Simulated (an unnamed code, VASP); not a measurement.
# Si2Ni in two plane-wave programs, part 2 of 2

Aim: how closely do two programs agree when they are given the same cell, functional and k mesh? The cell is taken from a series of runs on this material, whose earlier steps may have relaxed, scaled, displaced or heated it; both programs get it as it stands.

VASP 6.6.1 and the unnamed code.

So far: Starting point; VASP: zone-centre phonons, PBEsol.

### 3. The unnamed code: zone-centre phonons, PBEsol

Level of this step: the unnamed code beside VASP: Kohn-Sham DFT, plane waves, PBEsol (unnamed code).

The unnamed code runs on its PAW soft_1 files.

The same cell, functional, mesh and smearing now go to the unnamed code, which takes its cutoff from its data sets.

File input.yaml:

```yaml
crystal:
  lattice:
    - [0.0, 2.6408978237, 2.7722317412]
    - [2.6408978237, 0.0, 2.7722317412]
    - [2.6408978237, 2.6408978237, 0.0]
  atoms:
    - { symbol: Si, position: [0.25, 0.25, 0.25] }
    - { symbol: Si, position: [0.75, 0.75, 0.75] }
    - { symbol: Ni, position: [0.0, 0.0, 0.0] }
kpoints:
  mp_grid: { grid: [16, 16, 16] }
hamiltonian:
  xc: pbesol
  pseudopotentials: { kind: paw, paw: { folder: soft_1 }, xc_functional: pbe }
scf:
  occupations: { method: methfessel_paxton, width: 0.2 }
output:
  eigenvalues: true
phonons:
  method: dfpt
```

Run with:

```
$ dft run input.yaml --threads 4 --pin off --max-ram 10240MiB --backend cpu --events-out ev --progress --plain --runs-dir out
```

Numbers of over 12 decimals in the logs are rounded to 6 here.

The log of the run:

```text
zone centre: on kpoints.mp_grid the ground state, and the responses unless they are solved on pairs of k-points, stand on 621 of the mesh's 4096 k-points, reduced under 4 symmetry operations, with k and −k counted as one. Each operation leaves every solved displacement unchanged or reverses it
Engine: dft, x86_64-unknown-linux-gnu
Pseudopotentials: kind: paw
Pseudopotential: Si, paw, valence charge 4, recommended cutoff 420 eV (normal), soft_1/Si.paw
Pseudopotential: Ni, paw, valence charge 18, recommended cutoff 420 eV (normal), soft_1/Ni.paw
Functional definition: PBEsol
  exchange = pbesol_x
  correlation = pbesol_c
Crystal: 3 atoms, lattice volume = 38.669 Å³
Basis set: ecut = 420 eV, 741 PW (Γ), exchange–correlation on 54×54×54 points (8 copies of the dense FFT grid, shifted against one another)
Bands: 17, of which v1, the nominal top of the filled ones, is band 13 counted from 1 (12 counted from 0)
Symmetry: 16 space group operations
k-points: 621 of 4096 (irreducible under 4 space group operations, time reversal used)
Non-local potential: Si, projectors of the file, l = 0: 2, l = 1: 2, l = 2: 1
Non-local potential: Ni, projectors of the file, l = 0: 3, l = 1: 2, l = 2: 3, l = 3: 1
PAW form: soft (Blöchl's): semilocal exchange-correlation on the pseudo side does not see the compensation charge
PAW frozen core: Si, regenerated for the run's functional, and the local potential with it (the file was generated under x = pbe(κ = 0.804, μ = 0.219515), c = pbe(β = 0.066725))
PAW frozen core: Ni, regenerated for the run's functional, and the local potential with it (the file was generated under x = pbe(κ = 0.804, μ = 0.219515), c = pbe(β = 0.066725))
PAW one-centre angular grid: Si, 110 points (default); XC on 64 Gauss nodes
PAW one-centre angular grid: Ni, 590 points (default); XC on 64 Gauss nodes
Initial density: superposition of atomic densities (chi_scale 0.1, normalization cell, long waves kept (reshape's long-wave potential 0.00 eV rms))
Initial wavefunctions: pseudopotential atomic-orbital guess
Functional: x = pbesol(κ = 0.804, μ = 0.123457), c = pbesol(β = 0.046)
SCF iter   1: F=—  HF=-7050.156699 eV  |F-HF|=—  |Δ(HF+E_count)|=         —  Δρ=8.29e-2  dr2=3.58e0  ethr=3.10e-3  ⟨swp⟩=5.3  Hψ=53789  notcnv=0
preconditioner: auto → Kerker (q_TF=auto, 2.554 Å⁻¹)  [metal: Δε(μ)=0.009 eV  Ē_g=8.964 eV  σ=0.200 eV  W_gap=0.04  n_scr=14 (ndim 8)  ℏωp=25.3 eV  f_vac=0.000  D(μ)=0.67/eV (n_scr^D=0)]
SCF iter   2: F=—  HF=-7049.656973 eV  |F-HF|=—  |Δ(HF+E_count)|=   5.00e-1  S|Δr|=    0.00e0  Δρ=3.94e-2  dr2=1.06e0  ethr=3.10e-3  ⟨swp⟩=2.0  Hψ=17945  notcnv=0  defer=12
SCF iter   3: F=—  HF=-7049.346521 eV  |F-HF|=—  |Δ(HF+E_count)|=   3.10e-1  S|Δr|=    0.00e0  Δρ=2.32e-2  dr2=2.19e-1  ethr=3.10e-3  ⟨swp⟩=2.8  Hψ=20350  notcnv=0  defer=12
SCF iter   4: F=—  HF=-7049.312656 eV  |F-HF|=—  |Δ(HF+E_count)|=   3.39e-2  S|Δr|=    0.00e0  Δρ=9.37e-3  dr2=2.55e-2  ethr=8.41e-4  ⟨swp⟩=2.0  Hψ=17510  notcnv=0  defer=11
SCF iter   5: F=—  HF=-7049.312327 eV  |F-HF|=—  |Δ(HF+E_count)|=   3.29e-4  S|Δr|=    0.00e0  Δρ=4.34e-3  dr2=6.71e-3  ethr=9.80e-5  ⟨swp⟩=2.1  Hψ=15303  notcnv=0  defer=10
SCF iter   6: F=—  HF=-7049.311997 eV  |F-HF|=—  |Δ(HF+E_count)|=   3.30e-4  S|Δr|=    0.00e0  Δρ=2.12e-3  dr2=1.68e-3  ethr=2.58e-5  ⟨swp⟩=1.0  Hψ=10557  notcnv=0  defer=10
SCF iter   7: F=—  HF=-7049.311854 eV  |F-HF|=—  |Δ(HF+E_count)|=   1.43e-4  S|Δr|=    0.00e0  Δρ=2.71e-4  dr2=3.31e-5  ethr=6.46e-6  ⟨swp⟩=1.0  Hψ=10722  notcnv=0  defer=10
SCF iter   8: F=—  HF=-7049.311856 eV  |F-HF|=—  |Δ(HF+E_count)|=   1.92e-6  S|Δr|=    0.00e0  Δρ=2.52e-5  dr2=3.06e-7  ethr=1.27e-7  ⟨swp⟩=2.4  Hψ=15393  notcnv=0  defer=10
SCF iter   9: F=—  HF=-7049.311872 eV  |F-HF|=—  |Δ(HF+E_count)|=   1.57e-5  S|Δr|=    0.00e0  Δρ=5.03e-6  dr2=8.58e-9  ethr=1.18e-9  ⟨swp⟩=2.0  Hψ=15841  notcnv=0  defer=10
SCF iter  10: F=—  HF=-7049.311872 eV  |F-HF|=—  |Δ(HF+E_count)|=  5.09e-10  S|Δr|=    0.00e0  Δρ=7.85e-7  dr2=1.49e-10  ethr=3.30e-11  ⟨swp⟩=2.2  Hψ=18287  notcnv=0  defer=10
SCF iter  11: F=—  HF=-7049.311872 eV  |F-HF|=—  |Δ(HF+E_count)|=  8.19e-12  S|Δr|=    0.00e0  Δρ=2.24e-7  dr2=1.94e-11  ethr=1.00e-12  ⟨swp⟩=2.2  Hψ=18340  notcnv=0  defer=10
SCF iter  12: F=-7049.311872 eV  HF=-7049.311872 eV  |F-HF|=1.82e-12  |Δ(HF+E_count)|=  9.09e-13  S|Δr|=    0.00e0  Δρ=5.54e-8  dr2=9.82e-13  ethr=1.00e-12  ⟨swp⟩=5.3  Hψ=44272  notcnv=0
the search or the solves at the SCF's close seem to have found levels that the self-consistency loop had missed (the run counts 1). By its estimate they hold under 1e-12 electrons; where the run keeps them, the occupations were computed again with them
SCF 1 converged in 12 iterations: F = -7049.311872 eV  dr2 = 9.82e-13
  greatest PAW one-centre occupation: 1.000 electrons in one spin orbital (limit 2), on the Ni atom at site 2 (counted from 0), in its partial waves of l = 1
DFPT response loops at Γ: preconditioner auto → Kerker (q_TF=auto, 2.554 Å⁻¹) (partly filled bands, converged f_vac=0.000); β = 1.00, the filter's whole step (`scf.mixing.beta` (0.50) is not read by the response loops under this deck's `scf.mixing.preconditioner`; to damp them name `kerker` or `kerker_dos`, under which they read `scf.mixing.beta`, and type it under 1.00, their step now; both keys bind the ground state too); Broyden in place of MSR1
SCF converged after 12 iterations
Stability not checked: this state was not tested for a lower state beside it, because cold or Methfessel-Paxton smearing, or corrected tetrahedra, fill the levels in a way that the test cannot read (fill_not_monotonic; see scf.lower_state_search)
Free energy (F): -7049.311872 eV
Harris-Foulkes:  -7049.311872 eV  (|F-HF|=1.82e-12)
Internal energy: -7049.312245 eV  (E = F + TS)
E sigma→0 (E₀):  -7049.311965 eV
Entropy (-TS):   0.000373 eV (0.124 meV/atom)
Fermi energy:    13.497516 eV
--- Per-component energies (eV) ---
  E_band       = -340.394782
  E_kinetic    = 430.951675
  E_local      = -4177.699290  (includes V_loc(G=0)·N_el)
  E_nonlocal   = -75.314695
  E_hartree    = 2161.996693
  E_xc         = -228.912319
  E_vxc        = -247.577049  (∫ρ·V_xc dr)
  E_paw        = -2614.281627  (= ΣΔE_a)
  E_vpaw       = -594.749837  (= ΣTr[D̂ρ^β])
  E_aug_tail   = 0.000971  (compensation charges beyond the density's cutoff)
  E_ewald      = -2546.314062
  E_core_change = 0.260411  (= ΣΔE_core)
  E_smearing   = 0.000373  (= −TS)
  E_closure    = 0.000000  (closes the sum)
  Σ components = -7049.311872   (vs F -7049.311872, Δ=0.00e0)
--- Band table (eV; the first three rows and the last of 621) ---
  k-point 0: bands = [... 9 lower, 9.9240, 13.3787, 15.0309, 15.0309, 15.2755, 15.6549, 15.8509, 15.8509]
  k-point 1: bands = [... 9 lower, 9.9118, 13.2749, 14.3299, 14.7617, 14.9703, 15.8922, 16.1526, 16.7436]
  k-point 2: bands = [... 9 lower, 9.8800, 12.6040, 14.1241, 14.3154, 14.3586, 16.1410, 16.5855, 17.2815]
  k-point 620: bands = [... 9 lower, 9.7270, 9.7270, 9.8109, 10.2904, 13.3414, 14.9614, 21.1616, 22.1059]
--- Phonons (Γ-DFPT): 4 representative perturbations + reference, on 621 of 4096 k-points (Σ response iterations 12) ---
  k mesh reduced under 4 symmetry operations, with k and −k counted as one. Each operation leaves every solved displacement unchanged or reverses it
  ASR residual: 1.835e-5 → 0.000e0 eV/Å²; symmetrization residual: 1.436e-6 eV/Å²
  ASR residual per site (eV/Å²): 8.50e-6 8.50e-6 1.83e-5
  Γ frequencies (cm⁻¹): 0.00 0.00 0.00 309.76 314.83 314.83 322.21 356.17 356.17
  non-analytic LO–TO correction: not included (Born effective charges unavailable; polar crystals: no LO–TO splitting at Γ)
```

Run time: 2.8 min. Hardware: 4 threads of Intel Xeon at 2.50GHz (Skylake/Cascade Lake), shared host; peak memory 1.5 GiB.

### 4. Side by side

Known differences besides the potentials themselves: the data sets hold 26 valence electrons in the unnamed code (on its PAW soft_1 files) and 18 in VASP; the cutoff is 420 eV in the unnamed code and 600 eV in VASP; the unnamed code makes its cores anew for this functional, VASP keeps those of its PBE data sets. Total energies have different zeros and are not compared.

The two programs side by side:

```csv
quantity,unnamed code,VASP,difference
optical mode 1 (cm⁻¹),309.8,309.5,+0.10 %
optical mode 2 to 3 (cm⁻¹),314.8,315.6,-0.23 %
optical mode 4 (cm⁻¹),322.2,323.2,-0.30 %
optical mode 5 to 6 (cm⁻¹),356.2,356.4,-0.06 %
```

Modes are paired by rising frequency, not by their patterns, so a pair may set unlike modes beside each other; they are those without the splitting of longitudinal modes.

### 5. Summary of results

| Quantity | Value |
| --- | --- |
| r.m.s. difference of the optical zone-centre modes, each program's sorted by frequency (zone-centre phonons, PBEsol) | 0.61 cm⁻¹ |

In words: The r.m.s. difference of the optical zone-centre modes, each program's sorted by frequency is 0.61 cm⁻¹ (zone-centre phonons, PBEsol). The data sets hold unlike numbers of valence electrons (26 in the unnamed code and 18 in VASP), so part of the differences may come from the potentials. Such differences can come from data sets, numerical settings and the points named under the comparisons, not from the functional's error against experiment.

[Lines on the potential files, build, host, timing and source positions are cut from VASP's logs without a mark.]

[Logs are printed without paths, hosts, clocks, repeated set-up lines and the standing remarks that a program may print on its own settings, such as how far it seeks lower states.]

[Hosts, paths, dates, database ids (printed as entryN), source tags and the programs' standing remarks are cut or masked in the printed files.]

[VASP runs that did not converge can be left out without a line of their own.]
